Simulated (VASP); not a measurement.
# SrAl2H2 (P3m1) in VASP: notebook

Runs on SrAl2H2. Level: PBEsol. Tasks: single point.

Program: VASP 6.6.1. These are calculated values, not measurements. Logs are shortened: lines on timing, memory, paths and dates and some standing lists are left out, and cuts for length are marked.

### 1 The cell of the first run

The structure is trigonal, space group P3m1 (No. 156). The conventional cell has a = 4.525 Å, b = 4.525 Å, c = 4.721 Å, α = 90.00°, β = 90.00°, γ = 120.00°. Around Sr (site symmetry 3m) lie 6 H at 2.61 to 2.65 Å. Al (site symmetry 3m) has 1 H at 2.16 Å as nearest neighbours. Al (site symmetry 3m) is surrounded by 1 H at 1.71 Å. H (site symmetry 3m) has 1 Al at 2.16 Å as nearest neighbours. Around H (site symmetry 3m) lie 1 Al at 1.71 Å.

### 2 Single point, PBEsol (atom 4 (H) moved by (+0.000, -0.450) A along x and z)

Input file INCAR:

```
PREC = Accurate
ENCUT = 520
EDIFF = 1E-6
ISMEAR = 0
SIGMA = 0.15
LREAL = F
LASPH = T
NELM = 100
ALGO = Normal
ISIF = 2
LWAVE = F
LCHARG = F
GGA = PS
NBANDS = 17
```

Input file KPOINTS:

```
Automatic mesh
0
Gamma
  12 12 10
```

Input file POSCAR:

```
SrAl2H2
1.0
    4.5252979390      0.0000000000      0.0000000000
   -2.2626489695      3.9190229748      0.0000000000
    0.0000000000      0.0000000000      4.7214000000
Sr Al H
1 2 2
Direct
    0.0000000000      0.0000000000      0.0000000000
    0.3333333333      0.6666666667      0.4589000000
    0.6666666667      0.3333333333      0.5411000000
    0.3333333333      0.6666666667      0.0022892871
    0.6666666667      0.3333333333      0.9024000000
```

Potentials or basis: VASP PAW PBE potentials, release 64 (Sr_sv, Al, H).

Command:

```console
$ cat potpaw_PBE.64/Sr_sv/POTCAR potpaw_PBE.64/Al/POTCAR potpaw_PBE.64/H/POTCAR > POTCAR
$ mpirun -np 1 vasp_std > vasp.out
```

OUTCAR:

```text
PREC = Accurate
   ENCUT = 520
   EDIFF = 1E-6
   ISMEAR = 0
   LREAL = F
   LASPH = T
   NELM = 100
   ISIF = 2
   GGA = PS

 ion  position               nearest neighbor table
   1  0.000  0.000  0.000-   4 2.61   4 2.61   4 2.61   5 2.65   5 2.65   5 2.65   2 3.39   3 3.39
                             2 3.39   3 3.39   2 3.39   3 3.39   3 3.65   2 3.65   2 3.65   3 3.65
   2  0.333  0.667  0.459-   3 2.64   3 2.64   3 2.64   1 3.39   1 3.39   1 3.39   1 3.65   1 3.65
                             1 3.65
   3  0.667  0.333  0.541-   5 1.71   2 2.64   2 2.64   2 2.64   1 3.39   1 3.39   1 3.39   1 3.65
                             1 3.65   1 3.65
   4  0.333  0.667  0.002-   1 2.61   1 2.61   1 2.61
   5  0.667  0.333  0.902-   3 1.71   1 2.65   1 2.65   1 2.65

  LATTYP: Found a hexagonal cell.
 ALAT       =     4.5252979390
 C/A-ratio  =     1.0433346188

  Lattice vectors:

 A1 = (   4.5252979390,   0.0000000000,   0.0000000000)
 A2 = (  -2.2626489695,   3.9190229748,   0.0000000000)
 A3 = (   0.0000000000,   0.0000000000,   4.7214000000)

Analysis of symmetry for initial positions (statically):
=====================================================================
 Subroutine PRICEL returns:
 Original cell was already a primitive cell.

 Routine SETGRP: Setting up the symmetry group for a
 hexagonal supercell.

 Subroutine GETGRP returns: Found  6 space group operations
 (whereof  6 operations were pure point group operations)
 out of a pool of 24 trial point group operations.

The static configuration has the point symmetry C_3v.

Analysis of symmetry for dynamics (positions and initial velocities):
=====================================================================
 Subroutine PRICEL returns:
 Original cell was already a primitive cell.

 Routine SETGRP: Setting up the symmetry group for a
 hexagonal supercell.

 Subroutine GETGRP returns: Found  6 space group operations
 (whereof  6 operations were pure point group operations)
 out of a pool of 24 trial point group operations.

The dynamic configuration has the point symmetry C_3v.

 Subroutine INISYM returns: Found  6 space group operations
 (whereof  6 operations are pure point group operations),
 and found     1 'primitive' translations

----------------------------------------------------------------------------------------

                                     Primitive cell

  volume of cell :      83.7328
[... 99 lines left out ...]
   IBRION =     -1    ionic relax: 0-MD 1-quasi-New 2-CG
   NFREE  =      0    steps in history (QN), initial steepest desc. (CG)
   ISIF   =      2    stress and relaxation
   ISYM   =      2    0-nonsym 1-usesym 2-fastsym
   POTIM  = 0.5000    time-step for ionic-motion
   TEBEG  =    0.0;   TEEND  =   0.0 temperature during run
   PSTRESS=    0.0 pullay stress
   NELECT =      18.0000    total number of electrons
   NUPDOWN=      -1.0000    fix difference up-down
   EMIN   =  10.00;   EMAX   =-10.00  energy-range for DOS
   EFERMI =   0.00;   METHOD = LEGACY
   ISMEAR =     0;   SIGMA  =   0.15  broadening in eV -4-tet -1-fermi 0-gaus
   EFERMI_NEDOS =   21; number of points for ismear=-14 and -15
   IALGO  =     38    algorithm
   IMIX   =      4    mixing-type and parameters
     AMIX     =   0.40;   BMIX     =  1.00
     AMIX_MAG =   1.60;   BMIX_MAG =  1.00
  volume/ion in A,a.u.               =      16.75       113.01
  Fermi-wavevector in a.u.,A,eV,Ry     =   0.980694  1.853244 13.085562  0.961762
  Thomas-Fermi vector in A             =   2.111644
   LORBIT       =      0    0 simple, 1 ext, 2 COOP (PROOUT), +10 PAW based schemes
   GGA     = PS    functional components
   LHFCALC =     F    Hartree Fock is set to
   AEXX    =    0.0000 exact exchange contribution
   IVDW    =     0    specifies the selected vdW correction
   LEPSILON=     F    determine dielectric tensor
   LRPA    =     F    only Hartree local field effects (RPA)
 non-spin polarized calculation
 Gauss-broadening in eV      SIGMA  =   0.15
  energy-cutoff  :      520.00
  volume of cell :       83.73
 maximum number of plane-waves:      2292
 NGX is ok and might be reduce to    36
   NGX = 17   NGY = 17   NGZ = 17

 number of electron      18.0000000 magnetization

 Free energy of the ion-electron system (eV)
  ---------------------------------------------------
  ext. energy  EPLUGINS =         0.00000000
  ---------------------------------------------------
  free energy    TOTEN  =       -17.85456797 eV

  energy without entropy =      -17.84931471  energy(sigma->0) =      -17.85194134

 E-fermi :   3.8704     XC(G=0):  -9.2331

 val. band max:        3.8668980759   @ k =   0.0000   0.0000   0.0000
 cond. band min:       3.8735170271   @ k =   0.2500   0.0000   0.1000
 fundamental gap:      0.0066189512
 Fermi energy:         3.8703935065

 k-point     1 :       0.0000    0.0000    0.0000
  band No.  band energies     occupation
      1     -31.5092      2.00000
      2     -13.5869      2.00000
      3     -13.5179      2.00000
      4     -13.5179      2.00000
      5      -4.6674      2.00000
      6       0.3069      2.00000
[... 457 lines left out ...]
      4     -13.5245      2.00000
      5      -4.3164      2.00000
      6      -0.2008      2.00000
[... 9 lines left out ...]
     16       8.6038      0.00000
     17       9.1893      0.00000

 [... further k-points ...]

------------------------ aborting loop because EDIFF is reached ----------------------------------------

  FORCE on cell =-STRESS in cart. coord.  units (eV):
  Direction    XX          YY          ZZ          XY          YZ          ZX
  --------------------------------------------------------------------------------------
  -------------------------------------------------------------------------------------
  Total       -0.4543700     -0.4543700     -3.1787688      0.0000000     -0.0000000      0.0000000
  in kB       -8.6940967     -8.6940967    -60.8238265      0.0000000     -0.0000000      0.0000000
  external PRESSURE =     -26.0706733 kB  Pullay stress =       0.0000000 kB

 VOLUME and BASIS-vectors are now :
 -----------------------------------------------------------------------------
  energy-cutoff  :      520.00
  volume of cell :       83.73
      direct lattice vectors                 reciprocal lattice vectors
     4.525297939  0.000000000  0.000000000     0.220979925  0.127582819  0.000000000
    -2.262648969  3.919022975  0.000000000     0.000000000  0.255165639  0.000000000
     0.000000000  0.000000000  4.721400000     0.000000000  0.000000000  0.211801584

 POSITION                                       TOTAL-FORCE (eV/Angst)
 -----------------------------------------------------------------------------------
      0.00000      0.00000      0.00000        -0.000000      0.000000      0.010076
     -0.00000      2.61268      2.16665         0.000000     -0.000000     -0.408546
      2.26265      1.30634      2.55475        -0.000000     -0.000000     -0.457031
     -0.00000      2.61268      0.01081         0.000000      0.000000      0.859013
      2.26265      1.30634      4.26059        -0.000000      0.000000     -0.003513
 -----------------------------------------------------------------------------------
    total drift:                                0.000000     -0.000000     -0.000111

  FREE ENERGIE OF THE ION-ELECTRON SYSTEM (eV)
  ---------------------------------------------------
  free  energy   TOTEN  =       -17.8545679670 eV

  energy  without entropy=      -17.8493147129  energy(sigma->0) =      -17.85194134
```

OSZICAR:

```text
N       E                     dE             d eps       ncg     rms          rms(c)
DAV:   1     0.448684760771E+02    0.44868E+02   -0.76335E+03  5508   0.914E+02
DAV:   2    -0.153849407268E+02   -0.60253E+02   -0.58081E+02  7058   0.162E+02
DAV:   3    -0.182897517680E+02   -0.29048E+01   -0.28911E+01  9048   0.292E+01
DAV:   4    -0.183436177935E+02   -0.53866E-01   -0.53845E-01  7508   0.360E+00
DAV:   5    -0.183445243873E+02   -0.90659E-03   -0.90655E-03  8593   0.440E-01    0.150E+01
DAV:   6    -0.179602589749E+02    0.38427E+00   -0.23794E-01  7006   0.297E+00    0.851E+00
DAV:   7    -0.178581118053E+02    0.10215E+00   -0.52936E-01  7087   0.405E+00    0.199E+00
DAV:   8    -0.178596627588E+02   -0.15510E-02   -0.54410E-02  6660   0.122E+00    0.186E+00
DAV:   9    -0.178576055224E+02    0.20572E-02   -0.35260E-03  7287   0.335E-01    0.779E-01
DAV:  10    -0.178544802271E+02    0.31253E-02   -0.77411E-03  6997   0.472E-01    0.671E-01
DAV:  11    -0.178545968980E+02   -0.11667E-03   -0.18876E-03  6492   0.218E-01    0.302E-01
DAV:  12    -0.178545665538E+02    0.30344E-04   -0.17751E-04  8400   0.770E-02    0.582E-02
DAV:  13    -0.178545685641E+02   -0.20103E-05   -0.26002E-05  7117   0.312E-02    0.107E-01
DAV:  14    -0.178545679670E+02    0.59705E-06   -0.41688E-06  7072   0.132E-02
   1 F= -.17854568E+02 E0= -.17851941E+02  d E =-.525325E-02
```

stdout:

```text
POSCAR found type information on POSCAR SrAlH
 POSCAR found :  3 types and       5 ions
 scaLAPACK will be used
 -----------------------------------------------------------------------------
|                                                                             |
|                                                                             |
|     You enforced a specific xc type in the INCAR file but a different       |
|     I HOPE YOU KNOW WHAT YOU ARE DOING!                                     |
|                                                                             |
 -----------------------------------------------------------------------------

 LDA part: xc-table for (Slater+PW92), standard interpolation
 POSCAR, INCAR and KPOINTS ok, starting setup
 FFT: planning ... GRIDC
 FFT: planning ... GRID_SOFT
 FFT: planning ... GRID
 WAVECAR not read
 entering main loop
```

Wall time 88 s (1 thread of Intel Xeon 6975P-C (Granite Rapids), shared host); peak memory 0.38 GiB.

What came out:

* Free energy: -17.8546 eV
* Pressure: -2.6 GPa
* Largest force: 0.859 eV/Å
* Band gap on the k mesh: none (metal or under the smearing width)

Forces on the atoms (eV/Å):
```
Sr   0.000  0.000  0.010
Al   0.000  0.000 -0.409
Al   0.000  0.000 -0.457
H    0.000  0.000  0.859
H    0.000  0.000 -0.004
```

Stress tensor (GPa, compression positive):
```
-0.87  0.00  0.00
 0.00 -0.87  0.00
 0.00  0.00 -6.08
```

Levels at points of the mesh, in eV from the Fermi level:
| k point | band 6 | band 7 | band 8 | band 9 | band 10 | band 11 | band 12 | band 13 |
| --- | --- | --- | --- | --- | --- | --- | --- | --- |
| (0.00, 0.00, 0.00) | -3.56 | -3.04 | -0.43 | -0.43 | 0.00 | 2.85 | 2.85 | 3.98 |
| (0.50, 0.00, 0.00) | -5.96 | -2.50 | -1.68 | -0.89 | -0.12 | 1.65 | 2.44 | 2.93 |
| (0.00, 0.00, 0.50) | -6.38 | -2.22 | 0.52 | 0.52 | 1.28 | 1.28 | 1.93 | 1.93 |
| (0.50, 0.00, 0.50) | -4.89 | -4.34 | -3.64 | -1.24 | 1.49 | 2.83 | 3.89 | 4.87 |

Caveat: the PAW data sets were made with another functional, which shifts forces and pressure a little.

### 3 Single point, PBEsol (atom 4 (H) moved by (+0.000, +0.450) A along x and z)

Input file INCAR:

```
ALGO     = Normal         # electronic algorithm
EDIFF    = 1E-6           # SCF threshold, eV
ENCUT    = 520            # plane-wave cutoff, eV
GGA      = PS             # functional
ISIF     = 2              # what is computed and relaxed
ISMEAR   = 0              # smearing method
LASPH    = T              # aspherical terms in the spheres
LCHARG   = T              # write CHGCAR
LELF     = T              # ELF
LREAL    = F              # projectors in reciprocal space
LVHAR    = T            
LWAVE    = F              # write WAVECAR
NBANDS   = 17             # bands
NELM     = 80             # most SCF steps
PREC     = Accurate       # precision mode
SIGMA    = 0.15           # smearing width, eV
```

Input file KPOINTS:

```
k-points
0
Gamma
  12 12 10
```

Changes to POSCAR since step 2:

```diff
@@ -11,3 +11,3 @@
     0.6666666667      0.3333333333      0.5411000000
-    0.3333333333      0.6666666667      0.0022892871
+    0.3333333333      0.6666666667      0.1929107129
     0.6666666667      0.3333333333      0.9024000000
```

Potentials or basis: VASP PAW PBE potentials, release 64 (Sr_sv, Al, H).

Command:

```console
$ cat potpaw_PBE.64/Sr_sv/POTCAR potpaw_PBE.64/Al/POTCAR potpaw_PBE.64/H/POTCAR > POTCAR
$ mpirun -np 1 vasp_std > vasp.out
```

Run time: 2.1 min. Hardware: 1 thread of Intel Xeon 6975P-C (Granite Rapids), shared host; peak memory 0.38 GiB.

It converged, with:

| Property | Result |
| --- | --- |
| Free energy | -16.5556 eV |
| Pressure | 6.1 GPa |
| Largest force | 9.693 eV/Å |
| Band gap on the k mesh | none (metal or under the smearing width) |

Forces in eV/Å, atoms in the order of the input:
```
Sr   0.000  0.000  0.021
Al   0.000  0.000  9.340
Al   0.000  0.000  0.033
H    0.000  0.000 -9.693
H    0.000  0.000  0.299
```

Stress tensor (GPa, compression positive):
```
-1.64  0.00  0.00
 0.00 -1.64  0.00
 0.00  0.00 21.52
```

Levels at points of the mesh, in eV from the Fermi level:
```csv
k point,band 6,band 7,band 8,band 9,band 10,band 11,band 12,band 13
"(0.00, 0.00, 0.00)",-5.04,-3.03,-0.55,-0.55,0.63,2.70,2.70,3.59
"(0.50, 0.00, 0.00)",-6.56,-3.06,-1.90,-1.01,-0.14,2.14,2.61,2.79
"(0.00, 0.00, 0.50)",-6.84,-2.55,0.40,0.40,1.06,1.06,1.20,1.83
"(0.50, 0.00, 0.50)",-5.92,-4.01,-3.38,-1.39,1.25,2.62,3.75,4.48
```

Caveat: the PAW data sets were made with another functional, which shifts forces and pressure a little.
